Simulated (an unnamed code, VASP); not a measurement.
**Ti (Titanium): VASP beside the unnamed code**

Wanted: the spread between two codes on one cell, functional and k mesh. The two relaxations start from unlike cells of this crystal (the structure described is the unnamed code's start), so only their ends are compared. Other levels of theory on this material are compared in a session of their own.

Calculated with the unnamed code; plane waves, with VASP 6.6.1 beside it; PBE with D3(BJ).

This is not the structure that Ti takes at ambient pressure and room temperature (hexagonal, No. 194); it is a model or a phase of other conditions.

## (1) The starting structure

It takes space group Im-3m (No. 229, cubic). Conventional cell: a = 3.282 Å, b = 3.282 Å, c = 3.282 Å, α = 90.00°, β = 90.00°, γ = 90.00°. Nearest to Ti lie 8 Ti at 2.84 Å.

Coordinates:

```xyz
1
Lattice="-1.6410 1.6410 1.6410 1.6410 -1.6410 1.6410 1.6410 1.6410 -1.6410" Properties=species:S:1:pos:R:3 pbc="T T T"
Ti    0.0000    0.0000    0.0000
```

## (2) VASP: relaxation of cell and atoms, PBE with D3(BJ)

The relaxed volume is the usual yardstick between codes: in a stiff, nearly cubic crystal its relative difference is about their pressure difference at one cell divided by the bulk modulus.

Lines of VASP's logs that name or quote its potential files are left out.

The input, INCAR:

```
SYSTEM = Ti
PREC = Accurate
ENCUT = 500
EDIFF = 1E-07
NELM = 120
ISMEAR = 0
SIGMA = 0.1
LREAL = .FALSE.
ALGO = Normal
GGA = PE
IVDW = 12
NBANDS = 12
LASPH = .TRUE.
LORBIT = 11
LWAVE = .FALSE.
LCHARG = .FALSE.
ISIF = 3
IBRION = 2
NSW = 80
EDIFFG = -0.005
GGA_COMPAT = .FALSE.
NELMIN = 4
KPAR = 2
```

The input, POSCAR:

```
Ti
1.0
   -1.5955231688      1.5955231688      1.5955231688
    1.5955231688     -1.5955231688      1.5955231688
    1.5955231688      1.5955231688     -1.5955231688
Ti
1
Direct
    0.0000000000      0.0000000000      0.0000000000
```

The input, KPOINTS:

```
Automatic mesh
0
Gamma
16 16 16
0 0 0
```

Potentials, in the order of the species: Ti_sv (PBE family, release 64).

The run is started by

```console
$ mpirun -np 2 vasp_std
```

Numbers of over 12 decimals in the logs are rounded to 6 here.

What it wrote:

```text
[banner, memory and clock lines left out]
running    2 mpi-ranks, on    1 nodes
 distrk:  each k-point on    1 cores,    2 groups
 distr:  one band on    1 cores,    1 groups

 POSCAR found type information on POSCAR Ti
 POSCAR found :  1 types and       1 ions
 LDA part: xc-table for (Slater+PW92), standard interpolation
 POSCAR, INCAR and KPOINTS ok, starting setup
 FFT: planning ... GRIDC
 FFT: planning ... GRID_SOFT
 FFT: planning ... GRID
 WAVECAR not read
 entering main loop
       N       E                     dE             d eps       ncg     rms          rms(c)
DAV:   1     0.867442585304E+02    0.86744E+02   -0.64414E+03  3484   0.119E+03
DAV:   2    -0.448182143268E+01   -0.91226E+02   -0.88848E+02  3576   0.296E+02
DAV:   3    -0.853541019034E+01   -0.40536E+01   -0.40124E+01  4752   0.642E+01
DAV:   4    -0.861718952681E+01   -0.81779E-01   -0.81701E-01  3908   0.790E+00
DAV:   5    -0.861925038295E+01   -0.20609E-02   -0.20608E-02  4056   0.109E+00    0.881E+00
DAV:   6    -0.770173753156E+01    0.91751E+00   -0.20792E+00  3756   0.210E+01    0.237E+00
DAV:   7    -0.769890645656E+01    0.28311E-02   -0.80607E-02  4180   0.325E+00    0.133E+00
DAV:   8    -0.771126393600E+01   -0.12357E-01   -0.39133E-02  3648   0.221E+00    0.940E-02
DAV:   9    -0.771167461553E+01   -0.41068E-03   -0.31787E-03  4196   0.500E-01    0.885E-02
DAV:  10    -0.771175120022E+01   -0.76585E-04   -0.22201E-04  3724   0.162E-01    0.230E-02
DAV:  11    -0.771172578266E+01    0.25418E-04   -0.28852E-05  3968   0.762E-02    0.391E-03
DAV:  12    -0.771172515138E+01    0.63128E-06   -0.49750E-07  3940   0.923E-03    0.158E-03
DAV:  13    -0.771172572647E+01   -0.57510E-06   -0.42252E-07  4116   0.397E-03    0.139E-03
DAV:  14    -0.771172563005E+01    0.96428E-07   -0.20871E-08  1920   0.146E-03
   1 F= -.83561064E+01 E0= -.83518738E+01  d E =-.835611E+01
 curvature:   0.00 expect dE= 0.000E+00 dE for cont linesearch  0.000E+00
 trial: gam= 0.00000 g(F)=  0.000E+00 g(S)=  0.110E-04 ort = 0.000E+00 (trialstep = 0.100E+01)
 search vector abs. value=  0.110E-04
 bond charge predicted
       N       E                     dE             d eps       ncg     rms          rms(c)
DAV:   1    -0.771116634571E+01    0.55938E-03   -0.54892E-03  4216   0.106E+00    0.152E-01
DAV:   2    -0.771086705169E+01    0.29929E-03   -0.81817E-04  4176   0.400E-01    0.316E-02
DAV:   3    -0.771086239517E+01    0.46565E-05   -0.78670E-05  4644   0.608E-02    0.990E-03
DAV:   4    -0.771086963928E+01   -0.72441E-05   -0.11825E-05  4492   0.216E-02    0.627E-03
DAV:   5    -0.771087525191E+01   -0.56126E-05   -0.10376E-05  4772   0.138E-02    0.522E-03
DAV:   6    -0.771087603735E+01   -0.78544E-06   -0.99609E-07  3648   0.860E-03    0.873E-04
DAV:   7    -0.771087612034E+01   -0.82990E-07   -0.13236E-07  3692   0.282E-03
   2 F= -.83561081E+01 E0= -.83518848E+01  d E =-.169546E-05
 trial-energy change:   -0.000002  1 .order   -0.000002   -0.000011    0.000007
 step:   0.6051(harm=  0.6051)  dis= 0.00000  next Energy=    -8.356110 (dE=-0.332E-05)
 bond charge predicted
       N       E                     dE             d eps       ncg     rms          rms(c)
DAV:   1    -0.771125928831E+01   -0.38325E-03   -0.86297E-04  4216   0.422E-01    0.600E-02
DAV:   2    -0.771121433373E+01    0.44955E-04   -0.12836E-04  4180   0.158E-01    0.125E-02
DAV:   3    -0.771121246491E+01    0.18688E-05   -0.12276E-05  4668   0.240E-02    0.389E-03
DAV:   4    -0.771121314241E+01   -0.67749E-06   -0.18401E-06  4476   0.854E-03    0.248E-03
DAV:   5    -0.771121395466E+01   -0.81225E-06   -0.16201E-06  4736   0.545E-03    0.206E-03
DAV:   6    -0.771121398002E+01   -0.25361E-07   -0.15284E-07  3180   0.339E-03
   3 F= -.83561096E+01 E0= -.83518827E+01  d E =-.324255E-05
 curvature:  -0.30 expect dE=-0.944E-07 dE for cont linesearch -0.944E-07
 trial: gam= 0.00000 g(F)=  0.891E-62 g(S)=  0.312E-06 ort =-0.185E-05 (trialstep = 0.921E+00)
 search vector abs. value=  0.312E-06
 reached required accuracy - stopping structural energy minimisation
```

Hardware: 2 MPI ranks of Intel Xeon Platinum 8488C (Sapphire Rapids), shared host.

Parts of OUTCAR (step 2):

```text
ion  position               nearest neighbor table
   1  0.000  0.000  0.000-

  LATTYP: Found a body centered cubic cell.
 ALAT       =     3.1910463376

 Subroutine GETGRP returns: Found 48 space group operations
 (whereof 48 operations were pure point group operations)

The static configuration has the point symmetry O_h .

 Found    145 irreducible k-points:

   k-points           NKPTS =    145   k-points in BZ     NKDIM =    145   number of bands    NBANDS=     12

   dimension x,y,z NGX =    20 NGY =   20 NGZ =   20
   dimension x,y,z NGXF=    40 NGYF=   40 NGZF=   40

   ENCUT  =  500.0 eV  36.75 Ry    6.06 a.u.   5.04  5.04  5.04*2*pi/ulx,y,z

   NELECT =      12.0000    total number of electrons

 k-points in reciprocal lattice and weights: Automatic mesh
   0.00000000  0.00000000  0.00000000       0.000
   0.06250000  0.00000000  0.00000000       0.003
   0.12500000  0.00000000  0.00000000       0.003
   0.18750000  0.00000000  0.00000000       0.003
   0.25000000  0.00000000  0.00000000       0.003
   0.31250000  0.00000000  0.00000000       0.003
   0.37500000  0.00000000  0.00000000       0.003
   0.43750000  0.00000000  0.00000000       0.003
   0.50000000  0.00000000  0.00000000       0.001
[...]
0.50000000  0.50000000  0.43750000       0.003
   0.50000000  0.50000000  0.50000000       0.000

 Edisp (eV)   -0.64523

 average (electrostatic) potential at core
       1 -71.4564

 E-fermi :   8.8115

 k-point     1 :       0.0000    0.0000    0.0000
  band No.  band energies     occupation
      1     -47.5933      2.00000
      2     -23.3624      2.00000
      3     -23.3624      2.00000
      4     -23.3624      2.00000
      5       2.7140      2.00000
      6       9.8558      0.00000
      7       9.8558      0.00000
      8       9.8558      0.00000
      9      11.7646      0.00000
     10      11.7646      0.00000
    ...

 k-point     2 :       0.0625    0.0000    0.0000
  band No.  band energies     occupation
      1     -47.5870      2.00000
      2     -23.3958      2.00000
      3     -23.3725      2.00000
      4     -23.3627      2.00000
      5       2.8566      2.00000
      6       9.7881      0.00000
      7       9.8371      0.00000
      8       9.9620      0.00000
      9      11.6840      0.00000
     10      11.7684      0.00000
    ...

 k-point     3 :       0.1250    0.0000    0.0000
  band No.  band energies     occupation
      1     -47.5685      2.00000
      2     -23.4899      2.00000
      3     -23.4011      2.00000
      4     -23.3634      2.00000
      5       3.2711      2.00000
      6       9.6008      0.00000
      7       9.7501      0.00000
      8      10.2732      0.00000
      9      11.5156      0.00000
     10      11.7835      0.00000
    ...

 Edisp (eV)   -0.64490

  Total       0.00147     0.00147     0.00147     0.00000     0.00000     0.00000
  in kB       0.14488     0.14488     0.14488     0.00000     0.00000     0.00000
  external pressure =        0.14 kB  Pullay stress =        0.00 kB

  energy-cutoff  :      500.00
  volume of cell :       16.23
      direct lattice vectors                 reciprocal lattice vectors
    -1.595117500  1.595117500  1.595117500     0.000000000  0.313456532  0.313456532
     1.595117500 -1.595117500  1.595117500     0.313456532  0.000000000  0.313456532
     1.595117500  1.595117500 -1.595117500     0.313456532  0.313456532  0.000000000

 POSITION                                       TOTAL-FORCE (eV/Angst)
 -----------------------------------------------------------------------------------
      0.00000      0.00000      0.00000        -0.000000      0.000000     -0.000000
 -----------------------------------------------------------------------------------
    total drift:                                0.000000     -0.000000      0.000000

  FREE ENERGIE OF THE ION-ELECTRON SYSTEM (eV)
  ---------------------------------------------------
  free  energy   TOTEN  =        -8.3561096329 eV

  energy  without entropy=       -8.3476558383  energy(sigma->0) =       -8.35188274

 reached required accuracy - stopping structural energy minimisation

 total charge
# of ion       s       p       d       tot
------------------------------------------
    1        2.257   6.122   1.971  10.349

[... 3 further parts left out ...]
```

CONTCAR:

```
Ti
   1.00000000000000
    -1.5951175003472740    1.5951175003472740    1.5951175003472740
     1.5951175003472740   -1.5951175003472740    1.5951175003472740
     1.5951175003472740    1.5951175003472740   -1.5951175003472740
  Ti
     1
Direct
     0.0000000000000000    0.0000000000000000    0.0000000000000000
```

## (3) the unnamed code: relaxation of cell and atoms, PBE with D3(BJ)

The unnamed code runs on its default PAW (the set named soft_2) files.

Its own start cell and the same functional, mesh and smearing now go to the unnamed code, which takes its cutoff from its data sets.

The input, input.yaml:

```yaml
crystal:
  lattice:
    - [-1.641, 1.641, 1.641]
    - [1.641, -1.641, 1.641]
    - [1.641, 1.641, -1.641]
  atoms:
    - { symbol: Ti, position: [0.0, 0.0, 0.0] }
kpoints:
  mp_grid: { grid: [16, 16, 16] }
hamiltonian:
  xc: pbe
  dispersion: d3bj
scf:
  occupations: { method: gaussian, width: 0.1 }
output:
  forces: true
  stress: true
  eigenvalues: true
relax:
  adjacent_minimum: "off"
  f_tol: 0.005
  max_steps: 60
  cell: { stress_tol: 0.03 }
```

The run is started by

```console
$ dft run input.yaml --threads 2 --pin off --max-ram 5120MiB --backend cpu --events-out ev --progress --plain --runs-dir out
```

What it wrote:

```text
Engine: dft, x86_64-unknown-linux-gnu
Pseudopotentials: kind: paw
Pseudopotential: Ti, paw, valence charge 12, recommended cutoff 420 eV (normal), Ti.paw
Functional definition: PBE
  parameter kappa = 0.804
  parameter beta = 0.066725
  exchange = pbe_x(kappa = kappa, mu = beta*pi^2/3)
  correlation = pbe_c(beta = beta)
Crystal: 1 atoms, lattice volume = 17.676 Å³
Basis set: ecut = 420 eV, 369 PW (Γ), exchange–correlation on 40×40×40 points (8 copies of the dense FFT grid, shifted against one another)
Bands: 10, of which v1, the nominal top of the filled ones, is band 6 counted from 1 (5 counted from 0)
Symmetry: 48 space group operations
Space group: Im-3m (ITA 229), of the structure as read, at distance tolerance 2.6e-5 Å
k-points: 145 of 4096
Non-local potential: Ti, projectors of the file, l = 0: 3, l = 1: 2, l = 2: 3, l = 3: 1
PAW form: soft (Blöchl's): semilocal exchange-correlation on the pseudo side does not see the compensation charge
PAW one-centre angular grid: Ti, 590 points (default); XC on 64 Gauss nodes
Initial density: superposition of atomic densities (neutral atoms: chi_scale 0, normalization atom), corrected by the library's trained network
Initial wavefunctions: pseudopotential atomic-orbital guess
Functional: x = pbe(κ = 0.804, μ = 0.219515), c = pbe(β = 0.066725)
SCF iter   1: F=—  HF=-2500.148626 eV  |F-HF|=—  |Δ(HF+E_count)|=         —  Δρ=2.37e-3  dr2=9.65e-4  ethr=1.77e-3  ⟨swp⟩=4.4  Hψ=7662  notcnv=0
preconditioner: auto → none  [metal: Δε(μ)=0.028 eV  Ē_g=4.043 eV  σ=0.100 eV  W_gap=0.16  n_scr=0 (ndim 8)  ℏωp=17.7 eV  f_vac=0.000  D(μ)=2.13/eV (n_scr^D=18)]
SCF iter   2: F=—  HF=-2500.148309 eV  |F-HF|=—  |Δ(HF+E_count)|=   3.17e-4  Δρ=1.23e-3  dr2=1.33e-4  ethr=8.04e-6  ⟨swp⟩=1.9  Hψ=3305  notcnv=0
SCF iter   3: F=—  HF=-2500.148287 eV  |F-HF|=—  |Δ(HF+E_count)|=   2.19e-5  Δρ=4.97e-4  dr2=1.43e-5  ethr=1.11e-6  ⟨swp⟩=2.3  Hψ=2188  notcnv=0
SCF iter   4: F=—  HF=-2500.148307 eV  |F-HF|=—  |Δ(HF+E_count)|=   1.98e-5  Δρ=8.31e-5  dr2=4.86e-7  ethr=1.19e-7  ⟨swp⟩=2.3  Hψ=2118  notcnv=0
iter 5 did not close the SCF: its close was put off for the readings that it lacked (scf_convergence_deferred on its scf_iter line)
SCF iter   5: F=-2500.148307 eV  HF=-2500.148307 eV  |F-HF|=6.13e-9  |Δ(HF+E_count)|=   5.67e-7  Δρ=8.52e-6  dr2=1.13e-8  ethr=4.05e-9  ⟨swp⟩=2.0  Hψ=1728  notcnv=0
SCF iter   6: F=-2500.148307 eV  HF=-2500.148307 eV  |F-HF|=2.45e-10  |Δ(HF+E_count)|=  6.18e-10  Δρ=1.40e-6  dr2=3.71e-10  ethr=9.40e-11  ⟨swp⟩=2.2  Hψ=4547  notcnv=0
SCF 1 converged in 6 iterations: F = -2500.148307 eV  dr2 = 3.71e-10
  greatest PAW one-centre occupation: 0.999 electrons in one spin orbital (limit 2), on the Ti atom at site 0 (counted from 0), in its partial waves of l = 0
relax step   1: F+E_penalty+E_count = -2500.14830719 eV  Δ(F+E_penalty+E_count) = +0.000e0 eV  max|allowed force component| = 0.000e0 eV/Å  Δτ_max = 0.0000 Å  P = -8.176 GPa  Ω = 17.676 Å³  (6 SCF iters, dr2 threshold 1.00e-7 eV, accepted)
[...]
relax step   2: F+E_penalty+E_count = -2500.15823543 eV  Δ(F+E_penalty+E_count) = -9.928e-3 eV  max|allowed force component| = 0.000e0 eV/Å  Δτ_max = 0.0000 Å  P = +8.817 GPa  Ω = 15.215 Å³  energy of the carried Pulay correction = +2.306e-4 eV  (5 SCF iters, dr2 threshold 1.00e-7 eV, accepted)
[...]
relax step   3: F+E_penalty+E_count = -2500.18589409 eV  Δ(F+E_penalty+E_count) = -2.766e-2 eV  max|allowed force component| = 0.000e0 eV/Å  Δτ_max = 0.0000 Å  P = -0.794 GPa  Ω = 16.400 Å³  energy of the carried Pulay correction = +1.154e-4 eV  (5 SCF iters, dr2 threshold 1.00e-7 eV, accepted)
[...]
relax step   4: F+E_penalty+E_count = -2500.18618747 eV  Δ(F+E_penalty+E_count) = -2.934e-4 eV  max|allowed force component| = 0.000e0 eV/Å  Δτ_max = 0.0000 Å  P = -0.030 GPa  Ω = 16.290 Å³  energy of the carried Pulay correction = +1.257e-4 eV  (4 SCF iters, dr2 threshold 1.00e-7 eV, accepted)
[...]
relax step   5: F+E_penalty+E_count = -2500.18618828 eV  Δ(F+E_penalty+E_count) = -8.130e-7 eV  max|allowed force component| = 0.000e0 eV/Å  Δτ_max = 0.0000 Å  P = +0.000 GPa  Ω = 16.286 Å³  energy of the carried Pulay correction = +1.262e-4 eV  (2 SCF iters, dr2 threshold 2.30e-9 eV, accepted)
[...]
relax step   6: F+E_penalty+E_count = -2500.18596772 eV  Δ(F+E_penalty+E_count) = +2.206e-4 eV  max|allowed force component| = 0.000e0 eV/Å  Δτ_max = 0.0000 Å  P = +0.026 GPa  Ω = 16.286 Å³  stress off target by 2.56e-2 GPa  SCF on the basis re-selected at this cell (its energy is not comparable with the rows above)  (5 SCF iters)
basis re-selected at this cell: Δ(F+E_penalty+E_count) = +2.206e-4 eV, ΔP = +0.025 GPa vs the last step (what re-selecting the basis moved, of the pressure what is left beyond the Pulay correction that the steps carried, after the strain that the cell walked since its last selection, with what the two solves' SCF thresholds leave and, on support functions, any second-order correction that the steps lacked; it is no measure of the basis error at this ecutwfc). This SCF's stress stands 2.56e-2 GPa from its target on what of the cell is left free (relax.cell.stress_tol is 3.00e-2 GPa) and its largest allowed force component is 0.00e0 eV/Å (relax.f_tol is 5.00e-3 eV/Å): [rest of the remark cut]
SCF converged after 5 iterations
Free energy (F): -2500.185968 eV
Harris-Foulkes:  -2500.185968 eV  (|F-HF|=4.55e-13)
Internal energy: -2500.177482 eV  (E = F + TS)
E sigma→0 (E₀):  -2500.181725 eV
Entropy (-TS):   -0.008486 eV (-8.486 meV/atom)
Fermi energy:    14.160433 eV
--- Per-component energies (eV) ---
  E_band       = -143.368262
  E_kinetic    = 274.445314
  E_local      = -778.070259  (includes V_loc(G=0)·N_el)
  E_nonlocal   = 8.591766
  E_hartree    = 322.998438
  E_xc         = -97.977611
  E_vxc        = -122.636456  (∫ρ·V_xc dr)
  E_paw        = -1048.077404  (= ΣΔE_a)
  E_vpaw       = -171.695666  (= ΣTr[D̂ρ^β])
  E_aug_tail   = 0.000141  (compensation charges beyond the density's cutoff)
  E_ewald      = -1181.444916
  E_disp       = -0.642952  (pairwise vdW)
  E_smearing   = -0.008486  (= −TS)
  E_closure    = 0.000000  (closes the sum)
  Σ components = -2500.185968   (vs F -2500.185968, Δ=0.00e0)
--- Forces (eV/Å), atoms counted from 1 ---
  atom   1  Ti    -0.00000000     0.00000000    -0.00000000
  max |Σ_I F_I| component: 3.29e-32 eV/Å
--- Stress (GPa, compression-positive) ---
        0.025634      -0.000000       0.000000
       -0.000000       0.025634      -0.000000
        0.000000      -0.000000       0.025634
  P = ⅓ Tr σ = 0.0256 GPa (0.256 kbar)
--- Band table (eV; the first three rows and the last of 145) ---
  k-point 0: bands = ["-42.2010", "-17.9917", "-17.9917", "-17.9917", "8.1074", "15.2067", "15.2067", "15.2067", "17.1140", "17.1140"]
  k-point 1: bands = ["-42.1946", "-18.0249", "-18.0018", "-17.9920", "8.2493", "15.1392", "15.1880", "15.3129", "17.0335", "17.1179"]
  k-point 2: bands = ["-42.1761", "-18.1187", "-18.0302", "-17.9927", "8.6611", "14.9521", "15.1010", "15.6238", "16.8654", "17.1331"]
  k-point 144: bands = ["-41.9103", "-18.5562", "-18.5562", "-18.5562", "11.8223", "11.8223", "18.4132", "18.4132", "18.4132", "23.0644"]
--- Relaxed structure (5 steps of the walk, 5 accepted, 1 SCFs on fresh bases) ---
  F+E_penalty+E_count = -2500.18596772 eV   max|allowed force component| = 0.000e0 eV/Å   (the final SCF, on the basis selected at the relaxed cell)
  cell:  # Å, volume = 16.2859 Å³
    - [-1.596801, 1.596801, 1.596801]
    - [1.596801, -1.596801, 1.596801]
    - [1.596801, 1.596801, -1.596801]
  atoms:
    - { symbol: Ti, position: [0.0, 0.0, 0.0] }
```

Wall time 5.4 s (2 threads of Intel Xeon at 2.30GHz, shared host); peak memory 0.37 GiB.

Reading the cycles: dr2 is the Hartree energy of the density residual (eV), the measure of convergence; HF is the Harris–Foulkes estimate of the energy, which meets the free energy F at convergence.

## (4) Comparison

Known differences besides the potentials themselves: the cutoff is 420 eV in the unnamed code and 500 eV in VASP; the unnamed code adds a Pulay correction to the stress that steers its cell, VASP none. Total energies have different zeros and are not compared.

Both answers:

```tsv
quantity	unnamed code	VASP	difference
volume (Å³)	16.29	16.23	+0.32 %
edge a after relaxation, in the typed setting (Å)	2.766	2.763	+0.10 %
```

## (5) Results

```json
{
  "difference in volume (relaxation of cell and atoms, PBE with D3(BJ))": "0.32 %"
}
```

In words: The difference in volume is 0.32 % (relaxation of cell and atoms, PBE with D3(BJ)), within the 1.2 % picked in this series as the mark of a large difference, as far as the stopping tolerances let one tell. 3 further pairs of this series are not shown here. How closely two codes agree says nothing of how well the functional describes the real material.

[Lines on the potential files, build, host, timing and source positions are cut from VASP's logs without a mark.]

[Logs are printed without paths, hosts, clocks, repeated set-up lines and the standing remarks that a program may print on its own settings, such as how far it seeks lower states.]

[Hosts, paths, dates, database ids (printed as entryN), source tags and the programs' standing remarks are cut or masked in the printed files.]

[VASP runs that did not converge can be left out without a line of their own.]
